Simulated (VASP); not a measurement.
# Gap, carriers and strain in TlCl (Pm-3m), part 6 of 7

Aim: the gap of TlCl, the masses at its band edges and their response to strain. The start is a cell from a database of measured crystal structures.

VASP 6.6.1, plane waves and PAW; the level of theory is named at each step.

So far, least gap on mesh and path (eV): step 3 (bands on a dense mesh) 1.84; step 8 (bands on the mesh of the strain series) 1.84; step 10 (bands of the strained cell, strain hydrostatic -0.5 %) 1.80; step 12 (bands of the strained cell, strain hydrostatic 0.5 %) 1.88; step 14 (bands of the strained cell, strain along x -0.5 %) 1.81.

The database entry behind the starting cell differs from later determinations by our own check (0.1 to 0.3 % short, probably kX units), so it need not match the best structure at ambient conditions.

**15. Strained cell, atoms relaxed, strain along x 0.5 %**

Level of this step: LDA; plane waves and PAW (Tl_d, Cl) (VASP).

Contents of INCAR:

```
SYSTEM = TlCl
PREC = Accurate
ENCUT = 400
EDIFF = 1E-06
NELM = 100
ISMEAR = 0
SIGMA = 0.02
LREAL = .FALSE.
ALGO = Normal
GGA = CA
NBANDS = 16
LORBIT = 11
LWAVE = .FALSE.
LCHARG = .FALSE.
KPAR = 4
IBRION = 2
NSW = 30
ISIF = 2
EDIFFG = -0.003
```

Contents of POSCAR:

```
TlCl
1.0
    3.8531700000      0.0000000000      0.0000000000
    0.0000000000      3.8340000000      0.0000000000
    0.0000000000      0.0000000000      3.8340000000
Tl Cl
1 1
Direct
    0.0000000000      0.0000000000      0.0000000000
    0.5000000000      0.5000000000      0.5000000000
```

Contents of KPOINTS:

```
Automatic mesh
0
Gamma
8 8 8
0 0 0
```

The projector-augmented-wave data sets are Tl_d and Cl (LDA family, release 64).

Run with:

```console
> mpirun -np 4 vasp_std
```

Output:

```text
[... set-up lines as in an earlier step ...]
 entering main loop
       N       E                     dE             d eps       ncg     rms          rms(c)
DAV:   1     0.806312050411E+02    0.80631E+02   -0.87277E+03  2552   0.885E+02
DAV:   2    -0.458045995582E+01   -0.85212E+02   -0.82347E+02  3120   0.208E+02
DAV:   3    -0.729146907861E+01   -0.27110E+01   -0.27075E+01  2816   0.345E+01
DAV:   4    -0.730973527694E+01   -0.18266E-01   -0.18265E-01  3184   0.333E+00
[...]
DAV:  10    -0.693795470873E+01   -0.35607E-04   -0.15481E-04  2800   0.677E-02    0.396E-02
DAV:  11    -0.693795203231E+01    0.26764E-05   -0.20899E-05  2872   0.258E-02    0.133E-02
DAV:  12    -0.693795219139E+01   -0.15908E-06   -0.11310E-06  2512   0.700E-03
   1 F= -.69379522E+01 E0= -.69379522E+01  d E =-.693795E+01
[...]
reached required accuracy - stopping structural energy minimisation
```

Run time: 5 s. Hardware: 4 MPI ranks of Intel Xeon 6975P-C (Granite Rapids), shared host; peak memory 0.64 GiB; 16 s of CPU time.

Parts of OUTCAR (step 15):

```text
  Total       -1.1928489     -1.1478808     -1.1478808     -0.0000000      0.0000000      0.0000000
  in kB      -33.7422171    -32.4702004    -32.4702004     -0.0000000      0.0000000      0.0000000
  external PRESSURE =     -32.8942060 kB  Pullay stress =       0.0000000 kB

 POSITION                                       TOTAL-FORCE (eV/Angst)
 -----------------------------------------------------------------------------------
      0.00000      0.00000      0.00000         0.000000      0.000000      0.000000
      1.92658      1.91700      1.91700         0.000000      0.000000      0.000000
 -----------------------------------------------------------------------------------
    total drift:                               -0.000000      0.000000      0.000000

  FREE ENERGIE OF THE ION-ELECTRON SYSTEM (eV)
  ---------------------------------------------------
  free  energy   TOTEN  =        -6.9379521914 eV

  energy  without entropy=       -6.9379521914  energy(sigma->0) =       -6.93795219

[... 2 parts as in an earlier step ...]

[... 2 further parts left out ...]
[key lines of the parts left out:]
E-fermi :   2.5209
```

The forces vanish from the start, and no atom moves.

**16. Bands of the strained cell, strain along x 0.5 %**

Changes to INCAR since step 15:

```diff
@@ -10,3 +10,3 @@
 GGA = CA
-NBANDS = 16
+NBANDS = 22
 LORBIT = 11
@@ -15,5 +15,2 @@
 KPAR = 4
-IBRION = 2
-NSW = 30
 ISIF = 2
-EDIFFG = -0.003
```

POSCAR is that of step 15.

KPOINTS is that of step 15.

Contents of KPOINTS_OPT:

```
Line mode
16
Line-mode
Reciprocal
  0.00000000   0.00000000   0.00000000 GAMMA
  0.00000000   0.00000000   0.50000000 X

  0.00000000   0.00000000   0.50000000 X
  0.00000000   0.50000000   0.50000000 M

  0.00000000   0.50000000   0.50000000 M
  0.00000000   0.00000000   0.00000000 GAMMA

  0.00000000   0.00000000   0.00000000 GAMMA
  0.50000000   0.00000000   0.00000000 Z

  0.50000000   0.00000000   0.00000000 Z
  0.50000000   0.00000000   0.50000000 R

  0.50000000   0.00000000   0.50000000 R
  0.50000000   0.50000000   0.50000000 A

  0.50000000   0.50000000   0.50000000 A
  0.50000000   0.00000000   0.00000000 Z

  0.00000000   0.00000000   0.50000000 X
  0.50000000   0.00000000   0.50000000 R

  0.00000000   0.50000000   0.50000000 M
  0.50000000   0.50000000   0.50000000 A
```

Run with:

```console
> mpirun -np 4 vasp_std
```

Output:

```text
[... set-up lines as in an earlier step ...]
 entering main loop
       N       E                     dE             d eps       ncg     rms          rms(c)
DAV:   1     0.847662726214E+02    0.84766E+02   -0.83256E+03  3524   0.644E+02
DAV:   2    -0.423309424339E+01   -0.88999E+02   -0.85730E+02  3952   0.180E+02
DAV:   3    -0.728832954191E+01   -0.30552E+01   -0.30417E+01  4100   0.285E+01
DAV:   4    -0.730970671847E+01   -0.21377E-01   -0.21375E-01  3670   0.281E+00
[...]
DAV:  10    -0.693795410678E+01    0.91685E-04   -0.43183E-04  3714   0.766E-02    0.189E-02
DAV:  11    -0.693795210517E+01    0.20016E-05   -0.23838E-05  4076   0.199E-02    0.239E-02
DAV:  12    -0.693795199164E+01    0.11354E-06   -0.16472E-06  3442   0.581E-03
   1 F= -.69379520E+01 E0= -.69379520E+01  d E =-.456806E-29
 Start KPOINTS_OPT (optional k-point list driver)
k-point batch [1-75\144]
       N       E                     dE             ncg
DAV:   1     0.594228788413E+02   -0.25828E+05     3468
DAV:   2    -0.680218748113E+04   -0.68616E+04     4034
DAV:   3    -0.704324755005E+04   -0.24106E+03     3968
DAV:   4    -0.704498794870E+04   -0.17404E+01     3822
DAV:   5    -0.704501076657E+04   -0.22818E-01     4164
DAV:   6    -0.704501118504E+04   -0.41847E-03     3862
DAV:   7    -0.704501119447E+04   -0.94274E-05     4170
DAV:   8    -0.704501119471E+04   -0.24157E-06     2814
k-point batch [76-144\144]
       N       E                     dE             ncg
DAV:   1     0.309036364610E+04   -0.42344E+05     3268
DAV:   2    -0.301618722936E+04   -0.61066E+04     3806
DAV:   3    -0.321611224200E+04   -0.19993E+03     3758
DAV:   4    -0.321751547132E+04   -0.14032E+01     3438
DAV:   5    -0.321753429069E+04   -0.18819E-01     3744
DAV:   6    -0.321753464988E+04   -0.35919E-03     3462
DAV:   7    -0.321753465787E+04   -0.79858E-05     3524
DAV:   8    -0.321753465818E+04   -0.31079E-06     2508
```

Run time: 13 s. Hardware: 4 MPI ranks; peak memory 0.81 GiB.

Parts of OUTCAR (step 16):

```text
  Total       -1.2019990     -1.1570487     -1.1570487      0.0000000      0.0000000      0.0000000
  in kB      -34.0010492    -32.7295351    -32.7295351      0.0000000      0.0000000      0.0000000
  external PRESSURE =     -33.1533732 kB  Pullay stress =       0.0000000 kB

  FREE ENERGIE OF THE ION-ELECTRON SYSTEM (eV)
  ---------------------------------------------------
  free  energy   TOTEN  =        -6.9379519916 eV

  energy  without entropy=       -6.9379519916  energy(sigma->0) =       -6.93795199

[... 3 parts as in an earlier step ...]

[... 1 further part left out ...]
[key lines of the parts left out:]
E-fermi :   2.5752
```

Electronic bands along the path, in eV, zero at the valence-band top; v1 is the highest filled band, c1 the lowest empty one:

```tsv
point	v4	v3	v2	v1	c1	c2	c3	c4
Γ	-4.68	-1.54	-1.51	-1.51	7.58	7.59	7.63	7.63
0.47 of the way	-5.08	-1.35	-1.32	-1.11	4.48	7.01	7.09	7.93
X	-5.53	-1.09	-1.06	-0.01	1.84	6.32	6.41	8.58
0.53 of the way	-4.88	-2.33	-1.17	-1.06	3.42	5.19	7.13	9.07
M	-3.46	-3.03	-3.03	-1.04	4.70	4.70	8.17	8.22
0.53 of the way	-5.00	-2.22	-1.22	-0.48	4.06	5.51	7.03	9.07
Γ	-4.68	-1.54	-1.51	-1.51	7.58	7.59	7.63	7.63
0.47 of the way	-5.09	-1.32	-1.32	-1.11	4.47	7.07	7.07	7.96
Z	-5.56	-1.07	-1.07	0.00	1.87	6.38	6.38	8.59
0.47 of the way	-5.06	-2.15	-1.04	-0.91	3.19	5.33	7.01	9.10
R	-3.49	-3.04	-3.03	-1.02	4.70	4.75	8.20	8.28
0.53 of the way	-2.95	-2.54	-2.53	-1.62	3.35	3.39	4.37	10.18
A	-2.26	-2.02	-2.02	-2.01	2.31	2.31	2.35	12.49
0.53 of the way	-4.56	-2.18	-1.55	-1.19	3.55	4.01	6.35	10.16
Z	-5.56	-1.07	-1.07	0.00	1.87	6.38	6.38	8.59
jump to X	-5.53	-1.09	-1.06	-0.01	1.84	6.32	6.41	8.58
0.47 of the way	-5.04	-2.15	-1.04	-0.93	3.15	5.34	7.03	9.08
R	-3.49	-3.04	-3.03	-1.02	4.70	4.75	8.20	8.28
jump to M	-3.46	-3.03	-3.03	-1.04	4.70	4.70	8.17	8.22
0.47 of the way	-3.04	-2.64	-2.64	-1.52	3.59	3.59	4.88	9.71
A	-2.26	-2.02	-2.02	-2.01	2.31	2.31	2.35	12.49
```

Of the projections kept (Tl, Cl), the largest for each band there; the rest of the weight can lie on other orbitals:

```tsv
point	v4	v3	v2	v1	c1	c2	c3	c4
Γ	Tl 0.87	Cl 0.96	Cl 0.97	Cl 0.97	Tl 0.79	Tl 1.00	Tl 0.80	Tl 0.80
X	Tl 0.76	Cl 0.98	Cl 0.98	Cl 0.65	Tl 0.80	Tl 1.00	Tl 1.00	-
M	Tl 1.00	Cl 0.89	Cl 0.89	Cl 1.00	Tl 0.55	Tl 0.55	Tl 0.59	Tl 1.00
Γ	Tl 0.87	Cl 0.96	Cl 0.97	Cl 0.97	Tl 0.79	Tl 1.00	Tl 0.80	Tl 0.80
Z	Tl 0.76	Cl 0.98	Cl 0.98	Cl 0.65	Tl 0.79	Tl 1.00	Tl 1.00	-
R	Tl 1.00	Cl 0.89	Cl 0.89	Cl 1.00	Tl 0.54	Tl 0.54	Tl 0.58	Tl 1.00
```

The electronic bands as a text plot (rows in eV, shown from -5.6 to 7.6 only):

```
    7.4 |+++      +   ++  +++++      +                  ++  +
    6.8 |  ++   ++      ++ +   ++  ++    +        ++   +
    6.3 |    +++          +  +   ++                 +++
    5.7 | +     +       +++        ++            +     +
    5.2 |        ++   ++      +      +    +        +    ++   +
    4.6 |  +       +++   +            +++       + +       +++ +
    4.1 |         +   + +      +      +  +     +         +   +
    3.5 |   +          +             +    ++    +++     +     +
    3.0 |        +              +   +      ++ +++  +           +
    2.4 |    +  +                  +        +++     +  +        +
    1.9 |     ++                 ++                  ++
    1.3 |
    0.8 |
    0.2 |     *                   *                  *
   -0.3 |    * **       **      ** *               ** **
   -0.9 |  *************  *    **********         * *********
   -1.4 |****  *      * ********   * *   **      **** * *    **
   -2.0 |       ***     ***         * *    ********    * *     **
   -2.5 |         ** ***             **   *** * *       ***  ****
   -3.1 |          ***                 ****    *          *****
   -3.6 |          **                  **       *         ***
   -4.2 |            *                *          *
   -4.7 |**       *   *********      *            *     **
   -5.3 |  *******             ******              *****
         Γ    X     M       Γ     Z    R     A      Z|X   R|M   A
```

The path shows a nearly direct (within 0.01 eV) gap of 1.84 eV (valence top at Z, conduction bottom at X).

**17. Deformation of the gap**

This step: gap under strain, LDA; plane waves and PAW (VASP 6.6.1).

The slopes are differences of the gaps above.

This step runs nothing: it gathers the runs above.

Linear strain along the axis, or along all three, without spin-orbit coupling; gaps are the least on mesh and path; a direction without two finished runs is left out; the two slopes differ by curvature, or where strain splits an edge or moves it to another point. Gap under strain:

```tsv
strain	gap at -0.5 % (eV)	gap unstrained (eV)	gap at +0.5 % (eV)	slope under compression (eV per unit strain)	slope under tension (eV per unit strain)
hydrostatic	1.805	1.842	1.877	7.4	7.12
along x	1.806	1.842	1.837	7.2	-0.88
```

**18. Orbitals for bands with HSE06**

This step: PBE; plane waves and PAW (Tl_d, Cl) (VASP 6.6.1).

The hybrid starts from PBE orbitals, which saves many expensive cycles.

Contents of INCAR:

```
SYSTEM = TlCl
PREC = Accurate
ENCUT = 400
EDIFF = 1E-05
NELM = 100
ISMEAR = 0
SIGMA = 0.02
LREAL = .FALSE.
ALGO = Normal
GGA = PE
NBANDS = 16
LORBIT = 11
LWAVE = .TRUE.
LCHARG = .FALSE.
KPAR = 4
```

Changes to POSCAR since step 16:

```diff
@@ -2,3 +2,3 @@
 1.0
-    3.8531700000      0.0000000000      0.0000000000
+    3.8340000000      0.0000000000      0.0000000000
     0.0000000000      3.8340000000      0.0000000000
```

Contents of KPOINTS:

```
Automatic mesh
0
Gamma
4 4 4
0 0 0
```

Run with:

```console
> mpirun -np 4 vasp_std
```

Output:

```text
[banner, memory and clock lines left out]
running    4 mpi-ranks, on    1 nodes
 distrk:  each k-point on    1 cores,    4 groups
 distr:  one band on    1 cores,    1 groups

 POSCAR found type information on POSCAR TlCl
 POSCAR found :  2 types and       2 ions
|                                                                             |
|               ----> ADVICE to this user running VASP <----                  |
|                                                                             |
|     You enforced a specific xc type in the INCAR file but a different       |
|     [... a line on the potential file left out ...]
|     I HOPE YOU KNOW WHAT YOU ARE DOING!                                     |
|                                                                             |

 LDA part: xc-table for (Slater+PW92), standard interpolation
 POSCAR, INCAR and KPOINTS ok, starting setup
 FFT: planning ... GRIDC
 FFT: planning ... GRID_SOFT
 FFT: planning ... GRID
 WAVECAR not read
 entering main loop
       N       E                     dE             d eps       ncg     rms          rms(c)
DAV:   1     0.836144208693E+02    0.83614E+02   -0.89721E+03   352   0.891E+02
DAV:   2    -0.364201580954E+01   -0.87256E+02   -0.83572E+02   408   0.206E+02
DAV:   3    -0.642012825447E+01   -0.27781E+01   -0.27741E+01   424   0.346E+01
DAV:   4    -0.643994923220E+01   -0.19821E-01   -0.19820E-01   392   0.321E+00
DAV:   5    -0.644026568847E+01   -0.31646E-03   -0.31646E-03   424   0.378E-01    0.380E+00
DAV:   6    -0.603302424667E+01    0.40724E+00   -0.70487E-01   352   0.412E+00    0.282E+00
DAV:   7    -0.599684854370E+01    0.36176E-01   -0.12927E-01   376   0.186E+00    0.156E+00
DAV:   8    -0.599443769752E+01    0.24108E-02   -0.20609E-02   360   0.100E+00    0.219E-01
DAV:   9    -0.599413794392E+01    0.29975E-03   -0.12951E-03   408   0.189E-01    0.111E-01
DAV:  10    -0.599432242314E+01   -0.18448E-03   -0.36779E-04   336   0.110E-01    0.178E-02
DAV:  11    -0.599433304874E+01   -0.10626E-04   -0.20017E-05   336   0.364E-02    0.170E-02
DAV:  12    -0.599433218533E+01    0.86340E-06   -0.78403E-06   200   0.142E-02
   1 F= -.59943322E+01 E0= -.59943322E+01  d E =-.250218E-11
 writing wavefunctions
```

Run time: 2 s. Hardware: 4 MPI ranks; peak memory 0.56 GiB.

OUTCAR, selected parts (step 18):

```text
   k-points           NKPTS =     10   k-points in BZ     NKDIM =     10   number of bands    NBANDS=     16

   NELECT =      20.0000    total number of electrons

 E-fermi :   2.8575

 k-point     1 :       0.0000    0.0000    0.0000
  band No.  band energies     occupation
    ...
      6      -6.9943      2.00000
      7      -1.7840      2.00000
      8       1.2433      2.00000
      9       1.2433      2.00000
     10       1.2433      2.00000
     11      10.5836      0.00000
     12      10.5836      0.00000
     13      10.5836      0.00000
     14      10.5963      0.00000
     15      10.5963      0.00000
    ...

  Total        0.4186269      0.4186269      0.4186269      0.0000000      0.0000000     -0.0000000
  in kB       11.9009426     11.9009426     11.9009426      0.0000000      0.0000000     -0.0000000
  external PRESSURE =      11.9009426 kB  Pullay stress =       0.0000000 kB

  FREE ENERGIE OF THE ION-ELECTRON SYSTEM (eV)
  ---------------------------------------------------
  free  energy   TOTEN  =        -5.9943321853 eV

  energy  without entropy=       -5.9943321853  energy(sigma->0) =       -5.99433219

[... 7 parts as in an earlier step ...]

[... 10 further parts left out ...]
```

The PAW data sets were made with LDA, a small mismatch for this functional.

A gap read on the k-mesh alone can miss the band edges.

This step gave:

```yaml
bands: 16
irreducible_k_points: 10
symmetry_operations: 48
free_energy_toten: -5.994 eV
fermi_energy: 2.857 eV
pressure: 1.190 GPa
conduction_bottom_at_k: 0.5, 0, 0
least_direct_gap_at_k: 0.5, 0, 0
gap_on_the_k_mesh: 2.080 eV
least_direct_gap_on_the_k_mesh: 2.080 eV
```

At this level the gap is 2.08 eV on the k-mesh of the self-consistent run, which can miss the band edges.

[end of part 6 of 7]

[Lines on the potential files, build, host, timing and source positions are cut from VASP's logs without a mark.]

[Logs are printed without paths, hosts, clocks, repeated set-up lines and the standing remarks that a program may print on its own settings, such as how far it seeks lower states.]

[Hosts, paths, dates, database ids (printed as entryN), source tags and the programs' standing remarks are cut or masked in the printed files.]

[In band tables of VASP the shares of atoms and orbitals are scaled to a sum of 1 inside the atoms' spheres.]

[Gaps and slopes under strain along one axis are those of the sampled path and mesh points; where strain splits equal valleys, another of them can be the edge.]
